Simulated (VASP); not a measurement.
# LuB2Rh3 (P6/mmm) in VASP: a series of runs

Runs on LuB2Rh3. Level: PBEsol. Tasks: single point.

All numbers are computed with VASP 6.6.1; they aren't measurements. Logs are shortened: lines on timing, memory, paths and dates and some standing lists are left out, and cuts for length are marked.

### Step 1. The cell of the first run

It takes space group P6/mmm (No. 191, hexagonal). Conventional cell: a = 5.311 Å, b = 5.311 Å, c = 3.115 Å, α = 90.00°, β = 90.00°, γ = 120.00°. B (site symmetry -6m2) has 6 Rh at 2.19 Å within 2.9 Å. Lu (site symmetry 6/mmm) has 6 B at 3.07 Å and 12 Rh at 3.08 Å and 2 Lu at 3.11 Å within 4.0 Å. Within 2.9 Å of Rh (site symmetry mmm) lie 4 B at 2.19 Å and 4 Rh at 2.66 Å.

### Step 2. Single point, PBEsol

File INCAR:

```
SYSTEM = LuB2Rh3
PREC = Accurate
ENCUT = 520
EDIFF = 1E-6
ISMEAR = 0
SIGMA = 0.1
LREAL = .FALSE.
LASPH = .TRUE.
NELM = 80
ALGO = Fast
ISIF = 2
LWAVE = .FALSE.
LCHARG = .FALSE.
GGA = PS
NBANDS = 47
```

File KPOINTS:

```
Automatic mesh
0
G
  6 6 6
  0 0 0
```

File POSCAR:

```
LuB2Rh3
1.0
    5.3109332453      0.0000000028      0.0000000000
   -2.6554666251      4.5994031068      0.0000000000
    0.0000000000      0.0000000000      3.1146063850
B Lu Rh
2 1 3
Direct
    0.3333333333      0.6666666667      0.5000000000
    0.6666666667      0.3333333333      0.5000000000
    0.0000000000      0.0000000000      0.5000000000
    0.5000000000      0.5000000000      0.0000000000
    0.5000000000      0.0000000000      0.0000000000
    0.0000000000      0.5000000000      0.0000000000
```

Potentials or basis: VASP PAW PBE potentials, release 64 (B, Lu, Rh_pv).

Run with:

```bash
> cat potpaw_PBE.64/B/POTCAR potpaw_PBE.64/Lu/POTCAR potpaw_PBE.64/Rh_pv/POTCAR > POTCAR
> mpirun -np 1 vasp_std > vasp.out
```

OUTCAR:

```text
SYSTEM = LuB2Rh3
   PREC = Accurate
   ENCUT = 520
   EDIFF = 1E-6
   ISMEAR = 0
   LREAL = .FALSE.
   LASPH = .TRUE.
   NELM = 80
   ISIF = 2
   GGA = PS

 ion  position               nearest neighbor table
   1  0.333  0.667  0.500-   5 2.19   5 2.19   6 2.19   6 2.19   4 2.19   4 2.19
   2  0.667  0.333  0.500-   5 2.19   5 2.19   6 2.19   6 2.19   4 2.19   4 2.19
   3  0.000  0.000  0.500-   4 3.08   4 3.08   4 3.08   4 3.08   6 3.08   6 3.08   6 3.08   6 3.08
                             5 3.08   5 3.08   5 3.08   5 3.08
   4  0.500  0.500  0.000-   1 2.19   2 2.19   1 2.19   2 2.19   5 2.66   5 2.66   6 2.66   6 2.66
                             3 3.08   3 3.08   3 3.08   3 3.08
   5  0.500  0.000  0.000-   1 2.19   2 2.19   1 2.19   2 2.19   6 2.66   6 2.66   4 2.66   4 2.66
                             3 3.08   3 3.08   3 3.08   3 3.08
   6  0.000  0.500  0.000-   1 2.19   2 2.19   1 2.19   2 2.19   5 2.66   5 2.66   4 2.66   4 2.66
                             3 3.08   3 3.08   3 3.08   3 3.08

  LATTYP: Found a hexagonal cell.
 ALAT       =     5.3109332453
 C/A-ratio  =     0.5864518044

  Lattice vectors:

 A1 = (   5.3109332453,   0.0000000028,   0.0000000000)
 A2 = (  -2.6554666251,   4.5994031068,   0.0000000000)
 A3 = (   0.0000000000,   0.0000000000,   3.1146063850)

Analysis of symmetry for initial positions (statically):
=====================================================================
 Subroutine PRICEL returns:
 Original cell was already a primitive cell.

 Routine SETGRP: Setting up the symmetry group for a
 hexagonal supercell.

 Subroutine GETGRP returns: Found 24 space group operations
 (whereof 24 operations were pure point group operations)
 out of a pool of 24 trial point group operations.

The static configuration has the point symmetry D_6h.

Analysis of symmetry for dynamics (positions and initial velocities):
=====================================================================
 Subroutine PRICEL returns:
 Original cell was already a primitive cell.

 Routine SETGRP: Setting up the symmetry group for a
 hexagonal supercell.

 Subroutine GETGRP returns: Found 24 space group operations
 (whereof 24 operations were pure point group operations)
 out of a pool of 24 trial point group operations.

The dynamic configuration has the point symmetry D_6h.

 Subroutine INISYM returns: Found 24 space group operations
 (whereof 24 operations are pure point group operations),
 and found     1 'primitive' translations

----------------------------------------------------------------------------------------

                                     Primitive cell

  volume of cell :      76.0809

  direct lattice vectors                    reciprocal lattice vectors
     5.310933245  0.000000003  0.000000000     0.188290825  0.108709758  0.000000000
    -2.655466625  4.599403107  0.000000000    -0.000000000  0.217419517  0.000000000
     0.000000000  0.000000000  3.114606385     0.000000000  0.000000000  0.321067858

  length of vectors
     5.310933245  5.310933245  3.114606385     0.217419517  0.217419517  0.321067858

  position of ions in fractional coordinates (direct lattice)
     0.333333333  0.666666667  0.500000000
     0.666666667  0.333333333  0.500000000
     0.000000000  0.000000000  0.500000000
     0.500000000  0.500000000  0.000000000
     0.500000000  0.000000000  0.000000000
     0.000000000  0.500000000  0.000000000

  ion indices of the primitive-cell ions
   primitive index   ion index
                 1           1
                 2           2
                 3           3
                 4           4
                 5           5
                 6           6

----------------------------------------------------------------------------------------

 KPOINTS: Automatic mesh

Automatic generation of k-mesh.
 Grid dimensions read from file:
 generate k-points for:    6    6    6

 Generating k-lattice:

  Cartesian coordinates                     Fractional coordinates (reciprocal lattice)
     0.031381804  0.018118293  0.000000000     0.166666667  0.000000000  0.000000000
    -0.000000000  0.036236586  0.000000000     0.000000000  0.166666667  0.000000000
     0.000000000  0.000000000  0.053511310     0.000000000  0.000000000  0.166666667

  Length of vectors
     0.036236586  0.036236586  0.053511310

  Shift w.r.t. Gamma in fractional coordinates (k-lattice)
     0.000000000  0.000000000  0.000000000

 Subroutine IBZKPT returns following result:
 ===========================================

 Found     28 irreducible k-points:

 Following reciprocal coordinates:
            Coordinates               Weight
  0.000000  0.000000  0.000000      1.000000
  0.166667  0.000000  0.000000      6.000000
  0.333333  0.000000  0.000000      6.000000
  0.500000  0.000000  0.000000      3.000000
  0.166667  0.166667  0.000000      6.000000
  0.333333  0.166667  0.000000     12.000000
[... 16 lines left out ...]
  0.166667  0.000000  0.500000      6.000000
  0.333333  0.000000  0.500000      6.000000
 [... further k-points ...]
   k-points           NKPTS =     28   k-points in BZ     NKDIM =     28   number of bands    NBANDS=     47
   number of dos      NEDOS =    301   number of ions     NIONS =      6
   total plane-waves  NPLWV =  38400
   dimension x,y,z NGX =    40 NGY =   40 NGZ =   24
   dimension x,y,z NGXF=    80 NGYF=   80 NGZF=   48
   ions per type =               2   1   3
   NGX,Y,Z   is equivalent  to a cutoff of  12.52, 12.52, 12.81 a.u.
   NGXF,Y,Z  is equivalent  to a cutoff of  25.04, 25.04, 25.62 a.u.
 SYSTEM =  LuB2Rh3
   PREC   = accura    normal or accurate (medium, high low for compatibility)
   ISTART =      0    job   : 0-new  1-cont  2-samecut
   ICHARG =      2    charge: 1-file 2-atom 10-const
   ISPIN  =      1    spin polarized calculation?
   LNONCOLLINEAR =      F non collinear calculations
   LSORBIT =      F    spin-orbit coupling
   LASPH  =      T    aspherical Exc in radial PAW
   ENCUT  =  520.0 eV  38.22 Ry    6.18 a.u.   9.87  9.87  5.79*2*pi/ulx,y,z
   NELM   =     80;   NELMIN=  2; NELMDL= -5     # of ELM steps
   EDIFF  = 0.1E-05   stopping-criterion for ELM
   LREAL  =      F    real-space projection
   EDIFFG = 0.1E-04   stopping-criterion for IOM
   NSW    =      0    number of steps for IOM
   IBRION =     -1    ionic relax: 0-MD 1-quasi-New 2-CG
   NFREE  =      0    steps in history (QN), initial steepest desc. (CG)
   ISIF   =      2    stress and relaxation
   ISYM   =      2    0-nonsym 1-usesym 2-fastsym
   POTIM  = 0.5000    time-step for ionic-motion
   TEBEG  =    0.0;   TEEND  =   0.0 temperature during run
   PSTRESS=    0.0 pullay stress
   NELECT =      76.0000    total number of electrons
   NUPDOWN=      -1.0000    fix difference up-down
   EMIN   =  10.00;   EMAX   =-10.00  energy-range for DOS
   EFERMI =   0.00;   METHOD = LEGACY
   ISMEAR =     0;   SIGMA  =   0.10  broadening in eV -4-tet -1-fermi 0-gaus
   EFERMI_NEDOS =   21; number of points for ismear=-14 and -15
   IALGO  =     68    algorithm
   IMIX   =      4    mixing-type and parameters
     AMIX     =   0.40;   BMIX     =  1.00
     AMIX_MAG =   1.60;   BMIX_MAG =  1.00
  volume/ion in A,a.u.               =      12.68        85.57
  Fermi-wavevector in a.u.,A,eV,Ry     =   1.636518  3.092571 36.439016  2.678192
  Thomas-Fermi vector in A             =   2.727811
   LORBIT       =      0    0 simple, 1 ext, 2 COOP (PROOUT), +10 PAW based schemes
   GGA     = PS    functional components
   LHFCALC =     F    Hartree Fock is set to
   AEXX    =    0.0000 exact exchange contribution
   IVDW    =     0    specifies the selected vdW correction
   LEPSILON=     F    determine dielectric tensor
   LRPA    =     F    only Hartree local field effects (RPA)
 non-spin polarized calculation
 RMM-DIIS sequential band-by-band and
 Gauss-broadening in eV      SIGMA  =   0.10
  energy-cutoff  :      520.00
  volume of cell :       76.08
 maximum number of plane-waves:      2076
 NGX is ok and might be reduce to    40
   NGX = 19   NGY = 19   NGZ = 11

 number of electron      76.0000027 magnetization

 Free energy of the ion-electron system (eV)
  ---------------------------------------------------
  ext. energy  EPLUGINS =         0.00000000
  ---------------------------------------------------
  free energy    TOTEN  =       -47.85562711 eV

  energy without entropy =      -47.84833076  energy(sigma->0) =      -47.85197893

 E-fermi :   8.6934     XC(G=0): -13.3393

 val. band max:        8.6902658035   @ k =   0.0000   0.0000   0.3333
 cond. band min:       8.7629503665   @ k =   0.1667   0.1667   0.3333
 fundamental gap:      0.0726845630
 Fermi energy:         8.6934054968

 k-point     1 :       0.0000    0.0000    0.0000
  band No.  band energies     occupation
      1     -47.2389      2.00000
      2     -38.4136      2.00000
      3     -37.9624      2.00000
      4     -37.9624      2.00000
      5     -37.8617      2.00000
      6     -37.7845      2.00000
[... 39 lines left out ...]
     46      14.8839      0.00000
     47      15.3445      0.00000

 k-point     2 :       0.1667    0.0000    0.0000
  band No.  band energies     occupation
      1     -47.2390      2.00000
      2     -38.3824      2.00000
      3     -37.9748      2.00000
      4     -37.9471      2.00000
      5     -37.8571      2.00000
      6     -37.7891      2.00000
[... 39 lines left out ...]
     46      14.6190      0.00000
     47      14.7745      0.00000

 k-point     3 :       0.3333    0.0000    0.0000
  band No.  band energies     occupation
      1     -47.2391      2.00000
      2     -38.3049      2.00000
      3     -38.0150      2.00000
      4     -37.9123      2.00000
      5     -37.8454      2.00000
      6     -37.8009      2.00000
[... 1039 lines left out ...]
     46      14.5149      0.00000
     47      16.0293      0.00000

 k-point    24 :       0.3333    0.0000    0.5000
  band No.  band energies     occupation
      1     -47.1998      2.00000
      2     -38.2941      2.00000
      3     -38.0048      2.00000
      4     -37.9420      2.00000
      5     -37.9023      2.00000
      6     -37.8932      2.00000
[... 39 lines left out ...]
     46      14.6896      0.00000
     47      14.8640      0.00000

 [... further k-points ...]

------------------------ aborting loop because EDIFF is reached ----------------------------------------

  FORCE on cell =-STRESS in cart. coord.  units (eV):
  Direction    XX          YY          ZZ          XY          YZ          ZX
  --------------------------------------------------------------------------------------
  -------------------------------------------------------------------------------------
  Total        0.0198555      0.0198555      0.0643932     -0.0000000     -0.0000000      0.0000000
  in kB        0.4181339      0.4181339      1.3560488     -0.0000000     -0.0000000      0.0000000
  external PRESSURE =       0.7307722 kB  Pullay stress =       0.0000000 kB

 VOLUME and BASIS-vectors are now :
 -----------------------------------------------------------------------------
  energy-cutoff  :      520.00
  volume of cell :       76.08
      direct lattice vectors                 reciprocal lattice vectors
     5.310933245  0.000000003  0.000000000     0.188290825  0.108709758  0.000000000
    -2.655466625  4.599403107  0.000000000    -0.000000000  0.217419517  0.000000000
     0.000000000  0.000000000  3.114606385     0.000000000  0.000000000  0.321067858

 POSITION                                       TOTAL-FORCE (eV/Angst)
 -----------------------------------------------------------------------------------
     -0.00000      3.06627      1.55730         0.000000      0.000000      0.000000
      2.65547      1.53313      1.55730        -0.000000     -0.000000     -0.000000
      0.00000      0.00000      1.55730         0.000000      0.000000     -0.000000
      1.32773      2.29970      0.00000         0.000000      0.000000     -0.000000
      2.65547      0.00000      0.00000         0.000000      0.000000     -0.000000
     -1.32773      2.29970      0.00000         0.000000      0.000000     -0.000000
 -----------------------------------------------------------------------------------
    total drift:                               -0.000000      0.000000     -0.000000

  FREE ENERGIE OF THE ION-ELECTRON SYSTEM (eV)
  ---------------------------------------------------
  free  energy   TOTEN  =       -47.8556271076 eV

  energy  without entropy=      -47.8483307569  energy(sigma->0) =      -47.85197893
```

It took 2 min on 1 thread of Intel Xeon 6975P-C (Granite Rapids), shared host; peak memory 0.26 GiB.

Results:

```
Free energy            : -47.8556 eV
Pressure               : 0.1 GPa
Band gap on the k mesh : zero (bands 38 and 39 overlap by 1.01 eV)
```

Stress tensor (GPa, compression positive):
```
0.04 0.00 0.00
0.00 0.04 0.00
0.00 0.00 0.14
```

Caveat: the PAW data sets were made with another functional, which shifts forces and pressure a little; spin-orbit coupling is left out, which moves the levels of the heavy elements.

### Step 3. Single point, PBEsol

File INCAR:

```
SYSTEM = LuB2Rh3
ALGO = Fast
EDIFF = 1E-6
ENCUT = 520
GGA = PS
ISIF = 2
ISMEAR = 0
LASPH = .TRUE.
LCHARG = .FALSE.
LREAL = .FALSE.
LWAVE = .FALSE.
NBANDS = 47
NELM = 60
PREC = Accurate
SIGMA = 0.05
```

File KPOINTS:

```
k-points
0
G
  9 9 10
  0 0 0
```

Edit POSCAR of step 2 so:

```diff
@@ -2,5 +2,5 @@
 1.0
-    5.3109332453      0.0000000028      0.0000000000
-   -2.6554666251      4.5994031068      0.0000000000
-    0.0000000000      0.0000000000      3.1146063850
+    5.3125429568      0.0000000028      0.0000000000
+   -2.6562714809      4.6007971579      0.0000000000
+    0.0000000000      0.0000000000      3.1114047630
 B Lu Rh
```

Potentials or basis: VASP PAW PBE potentials, release 64 (B, Lu, Rh_pv).

Run with:

```bash
> cat potpaw_PBE.64/B/POTCAR potpaw_PBE.64/Lu/POTCAR potpaw_PBE.64/Rh_pv/POTCAR > POTCAR
> mpirun -np 1 vasp_std > vasp.out
```

Wall time 5.5 min (1 thread of Intel Xeon 6975P-C (Granite Rapids), shared host); peak memory 0.38 GiB.

The run converged. Its results:

```yaml
Free_energy: -47.8525 eV
Pressure: 0.4 GPa
Band_gap_on_the_k_mesh: zero (bands 38 and 39 overlap by 1.16 eV)
```

Levels at points of the mesh, in eV from the Fermi level:
| k point | band 36 | band 37 | band 38 | band 39 | band 40 | band 41 |
| --- | --- | --- | --- | --- | --- | --- |
| (0.00, 0.00, 0.00) | -1.05 | -1.05 | -0.84 | 0.85 | 1.05 | 1.11 |
| (0.00, 0.00, 0.50) | -1.19 | -0.72 | -0.35 | -0.35 | -0.17 | -0.17 |

Caveat: the PAW data sets were made with another functional, which shifts forces and pressure a little; spin-orbit coupling is left out, which moves the levels of the heavy elements.

The gap in the log of VASP goes by the Fermi energy; the results here count the filled bands.